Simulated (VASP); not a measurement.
# Sr2SeS (R-3m) in VASP: further runs

Runs on Sr2SeS. Level: PBEsol. Tasks: single point, relaxation of cell and atoms.

Program: VASP 6.6.1. These are calculated values, not measurements. Logs are shortened: lines on timing, memory, paths and dates and some standing lists are left out, and cuts for length are marked.

### 1 The cell of the first run

It takes space group R-3m (No. 166, trigonal). Conventional cell: a = 4.299 Å, b = 4.299 Å, c = 21.085 Å, α = 90.00°, β = 90.00°, γ = 120.00°. Sr (site symmetry 3m) has 3 S at 3.01 Å and 3 Se at 3.08 Å within 4.0 Å. Se (site symmetry -3m) has 6 Sr at 3.08 Å within 4.0 Å. Within 4.0 Å of S (site symmetry -3m) lie 6 Sr at 3.01 Å.

### 2 Single point, PBEsol

INCAR reads:

```
  PREC = Accurate
  ENCUT = 520
  EDIFF = 1E-6
  ISMEAR = 1
  SIGMA = 0.02
  LREAL = F
  LASPH = T
  NELM = 100
  ALGO = Normal
  ISIF = 2
  LWAVE = F
  LCHARG = F
  GGA = PS
  NBANDS = 24
```

KPOINTS reads:

```
Automatic mesh
0
Gamma
  6 6 6
```

POSCAR reads:

```
Sr2SeS
1.0
    2.1496181613      1.2410826257      7.0282621578
   -2.1496181613      1.2410826257      7.0282621578
    0.0000000000     -2.4821652465      7.0282621587
Sr Se S
2 1 1
Direct
    0.2471601540      0.2471601540      0.2471601540
    0.7528398460      0.7528398460      0.7528398460
    0.0000000000      0.0000000000      0.0000000000
    0.5000000000      0.5000000000      0.5000000000
```

Potentials or basis: VASP PAW PBE potentials, release 64 (Sr_sv, Se, S).

On the command line:

```console
$ cat potpaw_PBE.64/Sr_sv/POTCAR potpaw_PBE.64/Se/POTCAR potpaw_PBE.64/S/POTCAR > POTCAR
$ mpirun -np 1 vasp_std > vasp.out
```

OUTCAR:

```text
PREC = Accurate
   ENCUT = 520
   EDIFF = 1E-6
   ISMEAR = 1
   LREAL = F
   LASPH = T
   NELM = 100
   ISIF = 2
   GGA = PS

 ion  position               nearest neighbor table
   1  0.247  0.247  0.247-   4 3.01   4 3.01   4 3.01   3 3.08   3 3.08   3 3.08   2 4.21   2 4.21
                             2 4.21   2 4.40   2 4.40   2 4.40
   2  0.753  0.753  0.753-   4 3.01   4 3.01   4 3.01   3 3.08   3 3.08   3 3.08   1 4.21   1 4.21
                             1 4.21   1 4.40   1 4.40   1 4.40
   3  0.000  0.000  0.000-   2 3.08   2 3.08   1 3.08   1 3.08   2 3.08   1 3.08
   4  0.500  0.500  0.500-   1 3.01   1 3.01   2 3.01   2 3.01   1 3.01   2 3.01

  LATTYP: Found a trigonal (rhomboedric) cell.
 ALAT       =     7.4536979602
 COS(alpha) =     0.8336552646

  Lattice vectors:

 A1 = (   2.1496181613,   1.2410826257,   7.0282621578)
 A2 = (  -2.1496181613,   1.2410826257,   7.0282621578)
 A3 = (   0.0000000000,  -2.4821652465,   7.0282621587)

Analysis of symmetry for initial positions (statically):
=====================================================================
 Subroutine PRICEL returns:
 Original cell was already a primitive cell.

 Routine SETGRP: Setting up the symmetry group for a
 trigonal (rhombohedral) supercell.

 Subroutine GETGRP returns: Found 12 space group operations
 (whereof 12 operations were pure point group operations)
 out of a pool of 12 trial point group operations.

The static configuration has the point symmetry D_3d.

Analysis of symmetry for dynamics (positions and initial velocities):
=====================================================================
 Subroutine PRICEL returns:
 Original cell was already a primitive cell.

 Routine SETGRP: Setting up the symmetry group for a
 trigonal (rhombohedral) supercell.

 Subroutine GETGRP returns: Found 12 space group operations
 (whereof 12 operations were pure point group operations)
 out of a pool of 12 trial point group operations.

The dynamic configuration has the point symmetry D_3d.

 Subroutine INISYM returns: Found 12 space group operations
 (whereof 12 operations are pure point group operations),
 and found     1 'primitive' translations

----------------------------------------------------------------------------------------

                                     Primitive cell

  volume of cell :     112.5023

  direct lattice vectors                    reciprocal lattice vectors
     2.149618161  1.241082626  7.028262158     0.232599449  0.134291355  0.047427561
    -2.149618161  1.241082626  7.028262158    -0.232599449  0.134291355  0.047427561
     0.000000000 -2.482165247  7.028262159     0.000000000 -0.268582709  0.047427561

  length of vectors
     7.453697960  7.453697960  7.453697960     0.272738052  0.272738052  0.272738052

  position of ions in fractional coordinates (direct lattice)
     0.247160154  0.247160154  0.247160154
     0.752839846  0.752839846  0.752839846
     0.000000000  0.000000000  0.000000000
     0.500000000  0.500000000  0.500000000

  ion indices of the primitive-cell ions
   primitive index   ion index
                 1           1
                 2           2
                 3           3
                 4           4

----------------------------------------------------------------------------------------

 KPOINTS: Automatic mesh

Automatic generation of k-mesh.
 Grid dimensions read from file:
 generate k-points for:    6    6    6

 Generating k-lattice:

  Cartesian coordinates                     Fractional coordinates (reciprocal lattice)
     0.038766575  0.022381892  0.007904594     0.166666667  0.000000000  0.000000000
    -0.038766575  0.022381892  0.007904594     0.000000000  0.166666667  0.000000000
     0.000000000 -0.044763785  0.007904594     0.000000000  0.000000000  0.166666667

  Length of vectors
     0.045456342  0.045456342  0.045456342

  Shift w.r.t. Gamma in fractional coordinates (k-lattice)
     0.000000000  0.000000000  0.000000000

 Subroutine IBZKPT returns following result:
[... 54 lines left out ...]
      3     -13.9927      2.00000
      4     -13.9627      2.00000
      5     -13.9133      2.00000
      6     -13.7989      2.00000
[... 16 lines left out ...]
     23       8.1528      0.00000
     24       8.3850      0.00000

 k-point     4 :       0.5000   -0.0000    0.0000
  band No.  band energies     occupation
      1     -31.7353      2.00000
      2     -31.7339      2.00000
      3     -14.0303      2.00000
      4     -14.0079      2.00000
      5     -13.8543      2.00000
      6     -13.8333      2.00000
[... 16 lines left out ...]
     23       8.8860      0.00000
     24       8.9473      0.00000

 k-point     5 :       0.1667    0.1667    0.0000
  band No.  band energies     occupation
      1     -31.7501      2.00000
      2     -31.7357      2.00000
      3     -14.0757      2.00000
      4     -13.8513      2.00000
      5     -13.8070      2.00000
      6     -13.7845      2.00000
[... 16 lines left out ...]
     23       7.6065      0.00000
     24       7.8451      0.00000

 k-point     6 :       0.3333    0.1667   -0.0000
  band No.  band energies     occupation
      1     -31.7438      2.00000
      2     -31.7338      2.00000
      3     -14.0033      2.00000
      4     -13.9515      2.00000
      5     -13.8680      2.00000
      6     -13.8104      2.00000
[... 16 lines left out ...]
     23       8.1085      0.00000
     24       8.3029      0.00000
[... 379 lines left out ...]
 k-point    21 :      -0.3333    0.3333    0.1667
  band No.  band energies     occupation
      1     -31.7353      2.00000
      2     -31.7339      2.00000
      3     -14.0482      2.00000
      4     -13.9872      2.00000
      5     -13.8502      2.00000
      6     -13.8365      2.00000
[... 16 lines left out ...]
     23       8.8890      0.00000
     24       8.9345      0.00000

 k-point    22 :      -0.1667    0.3333    0.1667
  band No.  band energies     occupation
      1     -31.7374      2.00000
      2     -31.7318      2.00000
      3     -14.0551      2.00000
      4     -13.9450      2.00000
      5     -13.8738      2.00000
      6     -13.8704      2.00000
[... 16 lines left out ...]
     23       8.4257      0.00000
     24       8.8342      0.00000

 k-point    23 :       0.5000    0.5000    0.1667
  band No.  band energies     occupation
      1     -31.7400      2.00000
      2     -31.7347      2.00000
      3     -14.0610      2.00000
      4     -13.9738      2.00000
      5     -13.8301      2.00000
      6     -13.8215      2.00000
[... 16 lines left out ...]
     23       8.2050      0.00000
     24       9.0449      0.00000

 k-point    24 :      -0.3333    0.5000    0.1667
  band No.  band energies     occupation
      1     -31.7361      2.00000
      2     -31.7331      2.00000
      3     -14.0744      2.00000
      4     -13.9790      2.00000
      5     -13.8641      2.00000
      6     -13.8206      2.00000
[... 16 lines left out ...]
     23       8.7384      0.00000
     24       8.8451      0.00000

 [... further k-points ...]
[... 5 lines left out ...]
  --------------------------------------------------------------------------------------
  -------------------------------------------------------------------------------------
  Total        0.1494761      0.1494761      0.1498036      0.0000000     -0.0000000      0.0000000
  in kB        2.1287325      2.1287325      2.1333964      0.0000000     -0.0000000      0.0000000
  external PRESSURE =       2.1302871 kB  Pullay stress =       0.0000000 kB

 VOLUME and BASIS-vectors are now :
 -----------------------------------------------------------------------------
  energy-cutoff  :      520.00
  volume of cell :      112.50
      direct lattice vectors                 reciprocal lattice vectors
     2.149618161  1.241082626  7.028262158     0.232599449  0.134291355  0.047427561
    -2.149618161  1.241082626  7.028262158    -0.232599449  0.134291355  0.047427561
     0.000000000 -2.482165247  7.028262159     0.000000000 -0.268582709  0.047427561

 POSITION                                       TOTAL-FORCE (eV/Angst)
 -----------------------------------------------------------------------------------
      0.00000      0.00000      5.21132        -0.000000     -0.000000     -0.002897
      0.00000      0.00000     15.87347        -0.000000      0.000000      0.002897
      0.00000      0.00000      0.00000        -0.000000     -0.000000     -0.000000
      0.00000      0.00000     10.54239         0.000000      0.000000      0.000000
 -----------------------------------------------------------------------------------
    total drift:                                0.000000     -0.000000     -0.000000

  FREE ENERGIE OF THE ION-ELECTRON SYSTEM (eV)
  ---------------------------------------------------
  free  energy   TOTEN  =       -20.3983222020 eV

  energy  without entropy=      -20.3983222020  energy(sigma->0) =      -20.39832220
```

Wall time 3.9 min (1 thread of Intel Xeon Platinum 8259CL at 2.50GHz (Skylake/Cascade Lake), shared host); peak memory 0.44 GiB.

What came out:

* Free energy: -20.3983 eV
* Pressure: 0.2 GPa
* Band gap on the k mesh: 2.07 eV (least direct gap 2.61 eV)

Forces in eV/Å, atoms in the order of the input:
```
Sr   0.000  0.000 -0.003
Sr   0.000  0.000  0.003
Se   0.000  0.000  0.000
S    0.000  0.000  0.000
```

Levels at points of the mesh, in eV from the valence-band top:
| k point | band 13 | band 14 | band 15 | band 16 | band 17 | band 18 | band 19 | band 20 |
| --- | --- | --- | --- | --- | --- | --- | --- | --- |
| (0.00, 0.00, 0.00) | -1.29 | -0.08 | 0.00 | 0.00 | 3.18 | 4.03 | 4.03 | 4.04 |
| (0.50, 0.00, 0.00) | -1.36 | -1.19 | -1.14 | -0.72 | 3.42 | 3.63 | 6.00 | 6.45 |
| (0.50, 0.50, 0.00) | -1.29 | -1.24 | -0.61 | -0.54 | 2.07 | 4.87 | 5.64 | 6.10 |
| (0.50, 0.50, 0.50) | -1.00 | -1.00 | -0.47 | -0.47 | 3.96 | 3.98 | 4.84 | 4.84 |

Caveat: the PAW data sets were made with another functional, which shifts forces and pressure a little.

### 3 Relaxation of cell and atoms, PBEsol

This run uses another cell than the first one, of 29.26 Å³/atom.

INCAR reads:

```
SYSTEM = Sr2SeS
ALGO = Normal
EDIFF = 1E-7
EDIFFG = -0.005
ENCUT = 600
GGA = PS
IBRION = 2
ISIF = 3
ISMEAR = 1
LASPH = .True.
LCHARG = .False.
LREAL = .False.
LWAVE = .False.
NELM = 60
NSW = 80
PREC = Accurate
SIGMA = 0.02
```

KPOINTS reads:

```
k-points
0
Gamma
  6 6 6
  0 0 0
```

POSCAR reads:

```
Sr2SeS
1.0
    2.1781528700      1.2575571500      7.1221724800
   -2.1781528700      1.2575571500      7.1221724800
    0.0000000000     -2.5151142900      7.1221724800
Sr Se S
2 1 1
Direct
    0.2471840696      0.2471840696      0.2471840705
    0.7528159287      0.7528159287      0.7528159316
    0.0000000000      0.0000000000      0.0000000000
    0.4999999989      0.4999999989      0.5000000009
```

Potentials or basis: VASP PAW PBE potentials, release 64 (Sr_sv, Se, S).

On the command line:

```console
$ cat potpaw_PBE.64/Sr_sv/POTCAR potpaw_PBE.64/Se/POTCAR potpaw_PBE.64/S/POTCAR > POTCAR
$ mpirun -np 1 vasp_std > vasp.out
```

Run time: 17 min. Hardware: 1 thread of Intel Xeon Platinum 8259CL at 2.50GHz (Skylake/Cascade Lake), shared host; peak memory 0.61 GiB.

The run converged. Its results:

- Free energy: -20.3990 eV
- Relaxed volume: 28.26 Å³/atom
- Relaxed cell: a = 7.466 Å, b = 7.466 Å, c = 7.466 Å, α = 33.52°, β = 33.52°, γ = 33.52°
- Space group after relaxing (to 0.1 Å): R-3m (No. 166)
- Energy gained by relaxing: 5.2 meV/atom
- Ionic steps: 7
- Pressure after relaxing: 0.0 GPa
- Band gap on the k mesh: 2.08 eV (least direct gap 2.62 eV)

The path:
```tsv
step	energy change (eV)	largest force (eV/Å)	pressure (GPa)	volume (Å³)
1	0.0000	0.0030	-1.60	117.05
2	-0.0199	0.0104	0.37	112.18
3	-0.0208	0.0079	0.00	113.00
4	-0.0208	0.0077	-0.03	113.08
5	-0.0208	0.0043	-0.03	113.08
6	-0.0208	0.0008	-0.03	113.08
7	-0.0208	0.0006	-0.02	113.04
```

Final structure:
```
Sr Se S
1.0
     2.15303    1.24305    7.03958
    -2.15303    1.24305    7.03958
     0.00000   -2.48611    7.03958
Sr Se S
2 1 1
Direct
  0.24715 0.24715 0.24715
  0.75285 0.75285 0.75285
  0.00000 0.00000 0.00000
  0.50000 0.50000 0.50000
```

Levels at points of the mesh, in eV from the valence-band top:
| k point | band 12 | band 13 | band 14 | band 15 | band 16 | band 17 | band 18 | band 19 | band 20 |
| --- | --- | --- | --- | --- | --- | --- | --- | --- | --- |
| (0.00, 0.00, 0.00) | -1.28 | -1.28 | -0.08 | 0.00 | 0.00 | 3.16 | 4.04 | 4.04 | 4.04 |
| (0.50, 0.00, 0.00) | -2.01 | -1.36 | -1.18 | -1.14 | -0.72 | 3.43 | 3.63 | 5.98 | 6.43 |
| (0.50, 0.50, 0.00) | -1.68 | -1.28 | -1.23 | -0.61 | -0.54 | 2.08 | 4.86 | 5.61 | 6.10 |
| (0.50, 0.50, 0.50) | -1.65 | -1.00 | -1.00 | -0.46 | -0.46 | 3.96 | 3.98 | 4.84 | 4.84 |

Caveat: the PAW data sets were made with another functional, which shifts forces and pressure a little.

### 4 Relaxation of cell and atoms, PBEsol, target pressure 5 GPa, at which the enthalpy is minimised

This run uses another cell than the first one, of 29.26 Å³/atom.

INCAR reads:

```
SYSTEM = Sr2SeS
PREC = Accurate
ENCUT = 600
EDIFF = 1E-6
ISMEAR = 1
SIGMA = 0.02
LREAL = .FALSE.
LASPH = .TRUE.
NELM = 80
ALGO = Normal
ISIF = 3
LWAVE = .FALSE.
LCHARG = .FALSE.
GGA = PS
IBRION = 2
NSW = 80
EDIFFG = -0.005
PSTRESS = 50.0
```

KPOINTS reads:

```
regular mesh
0
G
  6 6 6
  0 0 0
```

POSCAR is that of step 3.

On the command line:

```console
$ cat potpaw_PBE.64/Sr_sv/POTCAR potpaw_PBE.64/Se/POTCAR potpaw_PBE.64/S/POTCAR > POTCAR
$ mpirun -np 1 vasp_std > vasp.out
```

Wall time 26 min (1 thread of Intel Xeon Platinum 8259CL at 2.50GHz (Skylake/Cascade Lake), shared host); peak memory 0.61 GiB.

The run converged. Its results:

- Free energy: -20.2652 eV
- Relaxed volume: 25.95 Å³/atom
- Relaxed cell: a = 7.256 Å, b = 7.256 Å, c = 7.256 Å, α = 33.52°, β = 33.52°, γ = 33.52°
- Space group after relaxing (to 0.1 Å): R-3m (No. 166)
- Energy change on relaxing (the run minimises the enthalpy): +28.3 meV/atom
- Ionic steps: 12
- Pressure after relaxing: 5.0 GPa
- Band gap on the k mesh: 1.85 eV (least direct gap 2.41 eV)

The path:
```
step  energy change (eV)  largest force (eV/Å)  pressure (GPa)  volume (Å³)
   1              0.0000                0.0030           -1.60       117.05
   2              0.3828                0.0597            9.67        97.81
   3              0.1116                0.0353            4.98       103.83
   4              0.1196                0.0362            5.15       103.58
   5              0.1085                0.0161            4.93       103.93
   6              0.1107                0.0202            4.96       103.86
   7              0.1110                0.0208            4.96       103.85
   8              0.1127                0.0238            4.98       103.79
   9              0.1115                0.0217            5.00       103.83
  10              0.1112                0.0211            4.99       103.84
  11              0.1120                0.0107            4.98       103.81
  12              0.1130                0.0019            5.00       103.78
```

Final structure:
```
Sr Se S
1.0
     2.09260    1.20816    6.84163
    -2.09260    1.20816    6.84163
     0.00000   -2.41632    6.84163
Sr Se S
2 1 1
Direct
  0.24703 0.24703 0.24703
  0.75297 0.75297 0.75297
  0.00000 0.00000 0.00000
  0.50000 0.50000 0.50000
```

Levels at points of the mesh, in eV from the valence-band top:
```tsv
k point	band 14	band 15	band 16	band 17	band 18	band 19
(0.00, 0.00, 0.00)	-0.08	0.00	0.00	3.60	3.97	3.97
(0.50, 0.00, 0.00)	-1.30	-1.27	-0.81	3.34	3.59	6.30
(0.50, 0.50, 0.00)	-1.42	-0.62	-0.56	1.85	5.04	6.08
(0.50, 0.50, 0.50)	-1.15	-0.56	-0.56	4.00	4.05	4.84
```

Caveat: the cell is relaxed towards a set pressure, so the run minimises the enthalpy, not the energy; the PAW data sets were made with another functional, which shifts forces and pressure a little. A k mesh can miss the band edges.

### 5 Relaxation of cell and atoms, PBEsol, target pressure 10 GPa, at which the enthalpy is minimised

This run uses another cell than the first one, of 29.26 Å³/atom.

INCAR reads:

```
SYSTEM = Sr2SeS
PREC = Accurate ; ENCUT = 600
EDIFF = 1E-7 ; ISMEAR = 1
SIGMA = 0.02 ; LREAL = .False.
LASPH = .True. ; NELM = 100
ALGO = Normal ; ISIF = 3
LWAVE = .False. ; LCHARG = .False.
GGA = PS ; IBRION = 2
NSW = 80 ; EDIFFG = -0.005
PSTRESS = 100.0
```

KPOINTS reads:

```
Automatic mesh
0
Gamma
  6 6 6
  0 0 0
```

POSCAR is that of step 4.

On the command line:

```console
$ cat potpaw_PBE.64/Sr_sv/POTCAR potpaw_PBE.64/Se/POTCAR potpaw_PBE.64/S/POTCAR > POTCAR
$ mpirun -np 1 vasp_std > vasp.out
```

Run time: 20 min. Hardware: 1 thread of Intel Xeon Platinum 8259CL at 2.50GHz (Skylake/Cascade Lake), shared host; peak memory 0.62 GiB.

Results (log left out):

* Free energy: -19.9717 eV
* Relaxed volume: 24.35 Å³/atom
* Relaxed cell: a = 7.104 Å, b = 7.104 Å, c = 7.104 Å, α = 33.52°, β = 33.52°, γ = 33.52°
* Space group after relaxing (to 0.1 Å): R-3m (No. 166)
* Energy change on relaxing (the run minimises the enthalpy): +101.6 meV/atom
* Ionic steps: 6
* Pressure after relaxing: 10.0 GPa
* Band gap on the k mesh: 1.65 eV (least direct gap 2.22 eV)

Step by step:
```csv
step,energy change (eV),largest force (eV/Å),pressure (GPa),volume (Å³)
1,0.0000,0.0030,-1.60,117.05
2,1.7786,0.1350,26.28,84.71
3,0.3841,0.0589,9.69,97.79
4,0.4064,0.0605,10.02,97.42
5,0.4064,0.0248,10.02,97.42
6,0.4065,0.0000,10.02,97.42
```

Final structure:
```
Sr Se S
1.0
     2.04892    1.18294    6.69883
    -2.04892    1.18294    6.69883
     0.00000   -2.36589    6.69883
Sr Se S
2 1 1
Direct
  0.24696 0.24696 0.24696
  0.75304 0.75304 0.75304
  0.00000 0.00000 0.00000
  0.50000 0.50000 0.50000
```

Levels at points of the mesh, in eV from the valence-band top:
```
           k point  band 12  band 13  band 14  band 15  band 16  band 17  band 18  band 19  band 20
(0.00, 0.00, 0.00)    -1.64    -1.64    -0.09     0.00     0.00     3.90     3.90     3.91     3.96
(0.50, 0.00, 0.00)    -2.32    -1.60    -1.39    -1.38    -0.89     3.26     3.53     6.53     7.02
(0.50, 0.50, 0.00)    -1.78    -1.63    -1.58    -0.63    -0.57     1.65     5.16     6.34     6.57
(0.50, 0.50, 0.50)    -1.89    -1.28    -1.28    -0.64    -0.64     4.01     4.08     4.82     4.82
```

Caveat: the cell is relaxed towards a set pressure, so the run minimises the enthalpy, not the energy; the volume moved by over 15 % at a fixed basis, so the end points are rough; the PAW data sets were made with another functional, which shifts forces and pressure a little.

### 6 The runs side by side

```csv
task,cell,cutoff (eV),gap on the mesh (eV),pressure (GPa)
single point,"a = 7.454 Å, angles 33.5°, 4 atoms",520,2.07,0.2
relaxation of cell and atoms,"relaxed from a = 7.553 Å, angles 33.5°, 4 atoms",600,2.08,0.0
relaxation of cell and atoms,"relaxed to 5 GPa from a = 7.553 Å, angles 33.5°, 4 atoms",600,1.85,5.0
relaxation of cell and atoms,"relaxed to 10 GPa from a = 7.553 Å, angles 33.5°, 4 atoms",600,1.65,10.0
```

Alike in all rows: level PBEsol; potentials or basis VASP PAW PBE potentials, release 64 (Sr_sv, Se, S); no spin polarisation; k mesh 6 × 6 × 6; smearing methfessel-paxton 0.02 eV.

Caveats: the PAW data sets were made with another functional, which shifts forces and pressure a little; the cell is relaxed towards a set pressure, so the run minimises the enthalpy, not the energy (at least some runs); the volume moved by over 15 % at a fixed basis, so the end points are rough (at least some runs).

Total energies depend on the potentials used, so only differences within one code and one set of settings carry meaning.
